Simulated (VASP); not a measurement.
# Si (P6/mmm) in VASP: further runs

Runs on Si. Level: PBE. Tasks: single point.

All numbers are computed with VASP 6.6.1; they aren't measurements. Logs are shortened: lines on timing, memory, paths and dates and some standing lists are left out, and cuts for length are marked.

## Step 1: The cell of the first run

Symmetry: P6/mmm, No. 191, hexagonal system. Conventional cell: a = 2.666 Å, b = 2.666 Å, c = 2.506 Å, α = 90.00°, β = 90.00°, γ = 120.00°. Within 3.3 Å of Si (site symmetry 6/mmm) lie 8 Si at 2.51 to 2.67 Å.

This isn't the form of Si at room conditions, which is diamond.

## Step 2: Single point, PBE

Contents of INCAR:

```
PREC = Accurate
ENCUT = 520
EDIFF = 1E-7
ISMEAR = 1
SIGMA = 0.1
LREAL = F
LASPH = T
NELM = 100
ALGO = Normal
ISIF = 2
LWAVE = F
LCHARG = F
GGA = PE
NBANDS = 8
```

Contents of KPOINTS:

```
regular mesh
0
Gamma
  11 11 10
```

Contents of POSCAR:

```
Si
1.0
    2.6660947648      0.0000000000      0.0000000000
   -1.3330473824      2.3089057952      0.0000000000
    0.0000000000      0.0000000000      2.5062535508
Si
1
Direct
    0.0000000000      0.0000000000      0.0000000000
```

Potentials or basis: VASP PAW PBE potentials, release 64 (Si).

Started as:

```sh
cat potpaw_PBE.64/Si/POTCAR > POTCAR
mpirun -np 1 vasp_std > vasp.out
```

OUTCAR:

```text
PREC = Accurate
   ENCUT = 520
   EDIFF = 1E-7
   ISMEAR = 1
   LREAL = F
   LASPH = T
   NELM = 100
   ISIF = 2
   GGA = PE

 ion  position               nearest neighbor table
   1  0.000  0.000  0.000-

  LATTYP: Found a hexagonal cell.
 ALAT       =     2.6660947648
 C/A-ratio  =     0.9400466870

  Lattice vectors:

 A1 = (   2.6660947648,   0.0000000000,   0.0000000000)
 A2 = (  -1.3330473824,   2.3089057952,   0.0000000000)
 A3 = (   0.0000000000,   0.0000000000,   2.5062535508)

Analysis of symmetry for initial positions (statically):
=====================================================================
 Subroutine PRICEL returns:
 Original cell was already a primitive cell.

 Routine SETGRP: Setting up the symmetry group for a
 hexagonal supercell.

 Subroutine GETGRP returns: Found 24 space group operations
 (whereof 24 operations were pure point group operations)
 out of a pool of 24 trial point group operations.

The static configuration has the point symmetry D_6h.

Analysis of symmetry for dynamics (positions and initial velocities):
=====================================================================
 Subroutine PRICEL returns:
 Original cell was already a primitive cell.

 Routine SETGRP: Setting up the symmetry group for a
 hexagonal supercell.

 Subroutine GETGRP returns: Found 24 space group operations
 (whereof 24 operations were pure point group operations)
 out of a pool of 24 trial point group operations.

The dynamic configuration has the point symmetry D_6h.

 Subroutine INISYM returns: Found 24 space group operations
 (whereof 24 operations are pure point group operations),
 and found     1 'primitive' translations

----------------------------------------------------------------------------------------

                                     Primitive cell

  volume of cell :      15.4279

  direct lattice vectors                    reciprocal lattice vectors
     2.666094765  0.000000000  0.000000000     0.375080441  0.216552794  0.000000000
    -1.333047382  2.308905795  0.000000000     0.000000000  0.433105587  0.000000000
     0.000000000  0.000000000  2.506253551     0.000000000  0.000000000  0.399001928

  length of vectors
     2.666094765  2.666094765  2.506253551     0.433105587  0.433105587  0.399001928

  position of ions in fractional coordinates (direct lattice)
[... 72 lines left out ...]
   LNONCOLLINEAR =      F non collinear calculations
   LSORBIT =      F    spin-orbit coupling
   LASPH  =      T    aspherical Exc in radial PAW
   ENCUT  =  520.0 eV  38.22 Ry    6.18 a.u.   4.96  4.96  4.66*2*pi/ulx,y,z
   NELM   =    100;   NELMIN=  2; NELMDL= -5     # of ELM steps
   EDIFF  = 0.1E-06   stopping-criterion for ELM
   LREAL  =      F    real-space projection
   EDIFFG = 0.1E-05   stopping-criterion for IOM
   NSW    =      0    number of steps for IOM
   IBRION =     -1    ionic relax: 0-MD 1-quasi-New 2-CG
   NFREE  =      0    steps in history (QN), initial steepest desc. (CG)
   ISIF   =      2    stress and relaxation
   ISYM   =      2    0-nonsym 1-usesym 2-fastsym
   POTIM  = 0.5000    time-step for ionic-motion
   TEBEG  =    0.0;   TEEND  =   0.0 temperature during run
   PSTRESS=    0.0 pullay stress
   NELECT =       4.0000    total number of electrons
   NUPDOWN=      -1.0000    fix difference up-down
   EMIN   =  10.00;   EMAX   =-10.00  energy-range for DOS
   EFERMI =   0.00;   METHOD = LEGACY
   ISMEAR =     1;   SIGMA  =   0.10  broadening in eV -4-tet -1-fermi 0-gaus
   EFERMI_NEDOS =   21; number of points for ismear=-14 and -15
   IALGO  =     38    algorithm
   IMIX   =      4    mixing-type and parameters
     AMIX     =   0.40;   BMIX     =  1.00
     AMIX_MAG =   1.60;   BMIX_MAG =  1.00
  volume/ion in A,a.u.               =      15.43       104.11
  Fermi-wavevector in a.u.,A,eV,Ry     =   1.043901  1.972686 14.826661  1.089729
  Thomas-Fermi vector in A             =   2.178630
   LORBIT       =      0    0 simple, 1 ext, 2 COOP (PROOUT), +10 PAW based schemes
   GGA     = PE    functional components
   LHFCALC =     F    Hartree Fock is set to
   AEXX    =    0.0000 exact exchange contribution
   IVDW    =     0    specifies the selected vdW correction
   LEPSILON=     F    determine dielectric tensor
   LRPA    =     F    only Hartree local field effects (RPA)
 non-spin polarized calculation
 Methfessel and Paxton  Order N= 1 SIGMA  =   0.10
  energy-cutoff  :      520.00
  volume of cell :       15.43
 maximum number of plane-waves:       431
 NGX is ok and might be reduce to    20
   NGX =  9   NGY =  9   NGZ =  9

 number of electron       4.0000000 magnetization

 Free energy of the ion-electron system (eV)
  ---------------------------------------------------
  ext. energy  EPLUGINS =         0.00000000
  ---------------------------------------------------
  free energy    TOTEN  =        -5.10844563 eV

  energy without entropy =       -5.10944868  energy(sigma->0) =       -5.10877998

 E-fermi :   9.2324     XC(G=0): -10.8670

 val. band max:        9.1533590724   @ k =   0.2727   0.0000   0.0000
 cond. band min:       9.3125357707   @ k =   0.2727   0.0000   0.1000
 fundamental gap:      0.1591766983
 Fermi energy:         9.2323939936

 k-point     1 :       0.0000    0.0000    0.0000
  band No.  band energies     occupation
      1      -4.6469      2.00000
      2      16.5212      0.00000
      3      16.7415      0.00000
      4      18.8667      0.00000
      5      18.8667      0.00000
      6      21.1239      0.00000
      7      21.1239      0.00000
      8      26.3727      0.00000
[... 243 lines left out ...]
 k-point    24 :       0.1818    0.0909    0.1000
  band No.  band energies     occupation
      1      -2.8620      2.00000
      2      10.9557     -0.00000
      3      13.4147      0.00000
      4      15.3347      0.00000
      5      20.4901      0.00000
      6      23.3200      0.00000
      7      26.0456      0.00000
      8      28.1037      0.00000

 [... further k-points ...]
[... 5 lines left out ...]
  --------------------------------------------------------------------------------------
  -------------------------------------------------------------------------------------
  Total       -0.1722722     -0.1722722     -0.2813423      0.0000000      0.0000000     -0.0000000
  in kB      -17.8903532    -17.8903532    -29.2172174      0.0000000      0.0000000     -0.0000000
  external PRESSURE =     -21.6659746 kB  Pullay stress =       0.0000000 kB

 VOLUME and BASIS-vectors are now :
 -----------------------------------------------------------------------------
  energy-cutoff  :      520.00
  volume of cell :       15.43
      direct lattice vectors                 reciprocal lattice vectors
     2.666094765  0.000000000  0.000000000     0.375080441  0.216552794  0.000000000
    -1.333047382  2.308905795  0.000000000     0.000000000  0.433105587  0.000000000
     0.000000000  0.000000000  2.506253551     0.000000000  0.000000000  0.399001928

 POSITION                                       TOTAL-FORCE (eV/Angst)
 -----------------------------------------------------------------------------------
      0.00000      0.00000      0.00000        -0.000000      0.000000      0.000000
 -----------------------------------------------------------------------------------
    total drift:                               -0.000000     -0.000000     -0.000000

  FREE ENERGIE OF THE ION-ELECTRON SYSTEM (eV)
  ---------------------------------------------------
  free  energy   TOTEN  =        -5.1084456250 eV

  energy  without entropy=       -5.1094486846  energy(sigma->0) =       -5.10877998
```

OSZICAR:

```text
N       E                     dE             d eps       ncg     rms          rms(c)
DAV:   1    -0.221925843592E+01   -0.22193E+01   -0.18075E+03  1656   0.378E+02
DAV:   2    -0.509405719069E+01   -0.28748E+01   -0.27046E+01  2248   0.304E+01
DAV:   3    -0.511456703059E+01   -0.20510E-01   -0.20540E-01  1680   0.273E+00
DAV:   4    -0.511459876525E+01   -0.31735E-04   -0.31734E-04  2560   0.118E-01
DAV:   5    -0.511459878882E+01   -0.23578E-07   -0.23687E-07  1688   0.153E-03    0.273E+00
DAV:   6    -0.511084809552E+01    0.37507E-02   -0.24271E-03  1792   0.230E-01    0.155E+00
DAV:   7    -0.510844935107E+01    0.23987E-02   -0.53138E-03  1784   0.346E-01    0.158E-01
DAV:   8    -0.510844713026E+01    0.22208E-05   -0.12865E-04  1952   0.687E-02    0.262E-02
DAV:   9    -0.510844597696E+01    0.11533E-05   -0.56538E-06  2096   0.151E-02    0.392E-03
DAV:  10    -0.510844565525E+01    0.32170E-06   -0.60663E-07  2056   0.409E-03    0.394E-04
DAV:  11    -0.510844562503E+01    0.30219E-07   -0.26436E-08  1056   0.120E-03
   1 F= -.51084456E+01 E0= -.51087800E+01  d E =0.100306E-02
```

Run time: 11 s. Hardware: 1 thread of AMD EPYC 7R43 (Zen 3), shared host; peak memory 0.08 GiB.

Results:

| Property | Result |
| --- | --- |
| Free energy | -5.1084 eV |
| Pressure | -2.2 GPa |
| Band gap on the k mesh | zero (bands 2 and 3 overlap by 10.50 eV) |

## Step 3: Single point, PBE

This run uses another cell than the first one, of 15.13 Å³/atom.

Contents of INCAR:

```
SYSTEM = Si
PREC = Accurate
ENCUT = 520
EDIFF = 1E-7
ISMEAR = 1
SIGMA = 0.1
LREAL = .False.
LASPH = .True.
NELM = 60
ALGO = Normal
ISIF = 2
LWAVE = .False.
LCHARG = .False.
GGA = PE
NBANDS = 8
```

Contents of KPOINTS:

```
regular mesh
0
Gamma
  11 11 10
  0 0 0
```

Contents of POSCAR:

```
Si
1.0
    2.6480236133      0.0000000000      0.0000000000
   -1.3240118066      2.2932557189      0.0000000000
    0.0000000000      0.0000000000      2.4914557203
Si
1
Direct
    0.0000000000      0.0000000000      0.0000000000
```

Potentials or basis: VASP PAW PBE potentials, release 64 (Si).

Started as:

```sh
cat potpaw_PBE.64/Si/POTCAR > POTCAR
mpirun -np 1 vasp_std > vasp.out
```

Run time: 13 s. Hardware: 1 thread of AMD EPYC 7R43 (Zen 3), shared host; peak memory 0.08 GiB.

The run converged. Its results:

```yaml
Free_energy: -5.1106 eV
Pressure: -0.2 GPa
Band_gap_on_the_k_mesh: zero (bands 2 and 3 overlap by 10.56 eV)
```

Stress tensor (GPa, compression positive):
```
 0.22  0.00  0.00
 0.00  0.22  0.00
 0.00  0.00 -0.92
```

Levels at points of the mesh, in eV from the Fermi level:
| k point | band 1 | band 2 | band 3 | band 4 | band 5 |
| --- | --- | --- | --- | --- | --- |
| (0.00, 0.00, 0.00) | -14.05 | 7.29 | 7.62 | 9.85 | 9.85 |
| (0.00, 0.00, 0.50) | -9.30 | -7.20 | 13.32 | 13.32 | 14.66 |

The gap in the log of VASP goes by the Fermi energy; the results here count the filled bands.